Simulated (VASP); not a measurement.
# LaHg (Fm-3m) in VASP: single point with PBE

Aim: the single point of LaHg with PBE.

All numbers are computed with VASP 6.6.1; they aren't measurements. Logs are shortened: lines on timing, memory, paths and dates and some standing lists are left out, and cuts for length are marked.

## 1. The cell of the first run

The structure is cubic, space group Fm-3m (No. 225). The conventional cell has a = 6.108 Å, b = 6.108 Å, c = 6.108 Å, α = 90.00°, β = 90.00°, γ = 90.00°. La (site symmetry m-3m) has 6 Hg at 3.05 Å within 4.0 Å. Hg (site symmetry m-3m) has 6 La at 3.05 Å within 4.0 Å.

The cell was generated, and may not be a known phase.

## 2. Single point, PBE

Contents of INCAR:

```
SYSTEM = LaHg
PREC = Accurate ; ENCUT = 500
EDIFF = 1E-6 ; ISMEAR = 0
SIGMA = 0.1 ; LREAL = .False.
LASPH = .True. ; NELM = 200
ALGO = Normal ; ISIF = 2
LWAVE = .False. ; LCHARG = .False.
GGA = PE ; NBANDS = 18
GGA_COMPAT = .False. ; LMAXMIX = 6
```

Contents of KPOINTS:

```
regular mesh
0
Gamma
  6 6 6
  0 0 0
```

Contents of POSCAR:

```
LaHg
1.0
    0.0000000000      3.0538666300      3.0538666300
    3.0538666300      0.0000000000      3.0538666300
    3.0538666300      3.0538666300      0.0000000000
La Hg
1 1
Direct
    0.5000000000      0.5000000000      0.5000000000
    0.0000000000      0.0000000000      0.0000000000
```

Potentials or basis: VASP PAW PBE potentials, release 64 (La, Hg).

On the command line:

```console
$ cat potpaw_PBE.64/La/POTCAR potpaw_PBE.64/Hg/POTCAR > POTCAR
$ mpirun -np 1 vasp_std > vasp.out
```

OUTCAR:

```text
SYSTEM = LaHg
   PREC = Accurate
   ENCUT = 500
   EDIFF = 1E-6
   ISMEAR = 0
   LREAL = .False.
   LASPH = .True.
   NELM = 200
   ISIF = 2
   GGA = PE

 ion  position               nearest neighbor table
   1  0.500  0.500  0.500-   2 3.05   2 3.05   2 3.05   2 3.05   2 3.05   2 3.05
   2  0.000  0.000  0.000-   1 3.05   1 3.05   1 3.05   1 3.05   1 3.05   1 3.05

  LATTYP: Found a face centered cubic cell.
 ALAT       =     6.1077332600

  Lattice vectors:

 A1 = (   0.0000000000,   3.0538666300,   3.0538666300)
 A2 = (   3.0538666300,   0.0000000000,   3.0538666300)
 A3 = (   3.0538666300,   3.0538666300,   0.0000000000)

Analysis of symmetry for initial positions (statically):
=====================================================================
 Subroutine PRICEL returns:
 Original cell was already a primitive cell.

 Routine SETGRP: Setting up the symmetry group for a
 face centered cubic supercell.

 Subroutine GETGRP returns: Found 48 space group operations
 (whereof 48 operations were pure point group operations)
 out of a pool of 48 trial point group operations.

The static configuration has the point symmetry O_h .

Analysis of symmetry for dynamics (positions and initial velocities):
=====================================================================
 Subroutine PRICEL returns:
 Original cell was already a primitive cell.

 Routine SETGRP: Setting up the symmetry group for a
 face centered cubic supercell.

 Subroutine GETGRP returns: Found 48 space group operations
 (whereof 48 operations were pure point group operations)
 out of a pool of 48 trial point group operations.

The dynamic configuration has the point symmetry O_h .

 Subroutine INISYM returns: Found 48 space group operations
 (whereof 48 operations are pure point group operations),
 and found     1 'primitive' translations

----------------------------------------------------------------------------------------

                                     Primitive cell

  volume of cell :      56.9613

  direct lattice vectors                    reciprocal lattice vectors
     0.000000000  3.053866630  3.053866630    -0.163726862  0.163726862  0.163726862
     3.053866630  0.000000000  3.053866630     0.163726862 -0.163726862  0.163726862
     3.053866630  3.053866630  0.000000000     0.163726862  0.163726862 -0.163726862

  length of vectors
     4.318819606  4.318819606  4.318819606     0.283583243  0.283583243  0.283583243

  position of ions in fractional coordinates (direct lattice)
[... 68 lines left out ...]
   ENCUT  =  500.0 eV  36.75 Ry    6.06 a.u.   7.87  7.87  7.87*2*pi/ulx,y,z
   NELM   =    200;   NELMIN=  2; NELMDL= -5     # of ELM steps
   EDIFF  = 0.1E-05   stopping-criterion for ELM
   LREAL  =      F    real-space projection
   EDIFFG = 0.1E-04   stopping-criterion for IOM
   NSW    =      0    number of steps for IOM
   IBRION =     -1    ionic relax: 0-MD 1-quasi-New 2-CG
   NFREE  =      0    steps in history (QN), initial steepest desc. (CG)
   ISIF   =      2    stress and relaxation
   ISYM   =      2    0-nonsym 1-usesym 2-fastsym
   POTIM  = 0.5000    time-step for ionic-motion
   TEBEG  =    0.0;   TEEND  =   0.0 temperature during run
   PSTRESS=    0.0 pullay stress
   NELECT =      23.0000    total number of electrons
   NUPDOWN=      -1.0000    fix difference up-down
   EMIN   =  10.00;   EMAX   =-10.00  energy-range for DOS
   EFERMI =   0.00;   METHOD = LEGACY
   ISMEAR =     0;   SIGMA  =   0.10  broadening in eV -4-tet -1-fermi 0-gaus
   EFERMI_NEDOS =   21; number of points for ismear=-14 and -15
   IALGO  =     38    algorithm
   IMIX   =      4    mixing-type and parameters
     AMIX     =   0.40;   BMIX     =  1.00
     AMIX_MAG =   1.60;   BMIX_MAG =  1.00
  volume/ion in A,a.u.               =      28.48       192.20
  Fermi-wavevector in a.u.,A,eV,Ry     =   1.210015  2.286597 19.920780  1.464136
  Thomas-Fermi vector in A             =   2.345575
   LORBIT       =      0    0 simple, 1 ext, 2 COOP (PROOUT), +10 PAW based schemes
   GGA     = PE    functional components
   LHFCALC =     F    Hartree Fock is set to
   AEXX    =    0.0000 exact exchange contribution
   IVDW    =     0    specifies the selected vdW correction
   LEPSILON=     F    determine dielectric tensor
   LRPA    =     F    only Hartree local field effects (RPA)
 non-spin polarized calculation
 Gauss-broadening in eV      SIGMA  =   0.10
  energy-cutoff  :      500.00
  volume of cell :       56.96
 maximum number of plane-waves:      1464
   NGX = 15   NGY = 15   NGZ = 15

 number of electron      23.0000003 magnetization

 Free energy of the ion-electron system (eV)
  ---------------------------------------------------
  ext. energy  EPLUGINS =         0.00000000
  ---------------------------------------------------
  free energy    TOTEN  =        -5.17491374 eV

  energy without entropy =       -5.14655979  energy(sigma->0) =       -5.16073676

 E-fermi :   6.6396     XC(G=0): -10.3007

 val. band max:        6.6267178748   @ k =  -0.3333   0.5000   0.1667
 cond. band min:       6.6542409192   @ k =   0.5000   0.3333   0.1667
 fundamental gap:      0.0275230444
 Fermi energy:         6.6395764793

 k-point     1 :       0.0000    0.0000    0.0000
  band No.  band energies     occupation
      1     -26.2005      2.00000
      2      -9.7877      2.00000
      3      -9.7877      2.00000
      4      -9.7877      2.00000
      5      -1.5779      2.00000
      6      -1.5779      2.00000
[... 313 lines left out ...]
      5      -1.3563      2.00000
      6      -1.3517      2.00000
[... 10 lines left out ...]
     17       8.6092      0.00000
     18       8.6797      0.00000

------------------------ aborting loop because EDIFF is reached ----------------------------------------

  FORCE on cell =-STRESS in cart. coord.  units (eV):
  Direction    XX          YY          ZZ          XY          YZ          ZX
  --------------------------------------------------------------------------------------
  -------------------------------------------------------------------------------------
  Total        4.4119554      4.4119554      4.4119554     -0.0000000     -0.0000000      0.0000000
  in kB      124.0970623    124.0970623    124.0970623     -0.0000000     -0.0000000      0.0000000
  external PRESSURE =     124.0970623 kB  Pullay stress =       0.0000000 kB

 VOLUME and BASIS-vectors are now :
 -----------------------------------------------------------------------------
  energy-cutoff  :      500.00
  volume of cell :       56.96
      direct lattice vectors                 reciprocal lattice vectors
     0.000000000  3.053866630  3.053866630    -0.163726862  0.163726862  0.163726862
     3.053866630  0.000000000  3.053866630     0.163726862 -0.163726862  0.163726862
     3.053866630  3.053866630  0.000000000     0.163726862  0.163726862 -0.163726862

 POSITION                                       TOTAL-FORCE (eV/Angst)
 -----------------------------------------------------------------------------------
      3.05387      3.05387      3.05387         0.000000      0.000000      0.000000
      0.00000      0.00000      0.00000        -0.000000     -0.000000     -0.000000
 -----------------------------------------------------------------------------------
    total drift:                                0.000000     -0.000000     -0.000000

  FREE ENERGIE OF THE ION-ELECTRON SYSTEM (eV)
  ---------------------------------------------------
  free  energy   TOTEN  =        -5.1749137391 eV

  energy  without entropy=       -5.1465597891  energy(sigma->0) =       -5.16073676
```

OSZICAR:

```text
N       E                     dE             d eps       ncg     rms          rms(c)
DAV:   1     0.206034526164E+03    0.20603E+03   -0.93270E+03   576   0.175E+03
DAV:   2     0.231345772036E+02   -0.18290E+03   -0.17056E+03   696   0.271E+02
DAV:   3    -0.363041324955E+01   -0.26765E+02   -0.25552E+02   816   0.134E+02
DAV:   4    -0.563751246587E+01   -0.20071E+01   -0.19242E+01  1062   0.281E+01
DAV:   5    -0.571732138077E+01   -0.79809E-01   -0.79385E-01   754   0.470E+00    0.486E+00
DAV:   6    -0.517674004153E+01    0.54058E+00   -0.29006E+00   928   0.139E+01    0.300E+00
DAV:   7    -0.517339269660E+01    0.33473E-02   -0.12689E-01   836   0.291E+00    0.171E+00
DAV:   8    -0.517363972484E+01   -0.24703E-03   -0.50035E-02   842   0.164E+00    0.267E-01
DAV:   9    -0.517478678581E+01   -0.11471E-02   -0.37219E-03  1000   0.516E-01    0.156E-01
DAV:  10    -0.517497894197E+01   -0.19216E-03   -0.62911E-04   864   0.279E-01    0.752E-02
DAV:  11    -0.517491402116E+01    0.64921E-04   -0.10747E-04   976   0.117E-01    0.675E-03
DAV:  12    -0.517491373910E+01    0.28206E-06   -0.81726E-06   848   0.149E-02
   1 F= -.51749137E+01 E0= -.51607368E+01  d E =-.283539E-01
```

Wall time 12 s (1 thread of Intel Xeon 8481C, shared host); peak memory 0.19 GiB.

What came out:

```
Free energy            : -5.1749 eV
Pressure               : 12.4 GPa
Band gap on the k mesh : zero (an odd number of electrons rules out a gap without spin polarisation)
```

Levels at points of the mesh, in eV from the Fermi level:
```
           k point  band 7  band 8  band 9  band 10  band 11  band 12  band 13  band 14  band 15  band 16
(0.00, 0.00, 0.00)   -7.97   -7.97   -7.97    -6.91     1.44     1.44     1.44     1.56     1.92     1.92
(0.50, 0.00, 0.00)   -7.73   -7.62   -7.62    -3.96    -2.63    -0.40    -0.40     1.76     1.92     1.92
(0.50, 0.50, 0.00)   -7.96   -7.62   -7.62    -5.73     0.21     0.36     1.40     1.40     1.84     1.96
```

Caveat: the cell stands under pressure; spin-orbit coupling is left out, which moves the levels of the heavy elements.

The gap in the log of VASP goes by the Fermi energy; the results here count the filled bands.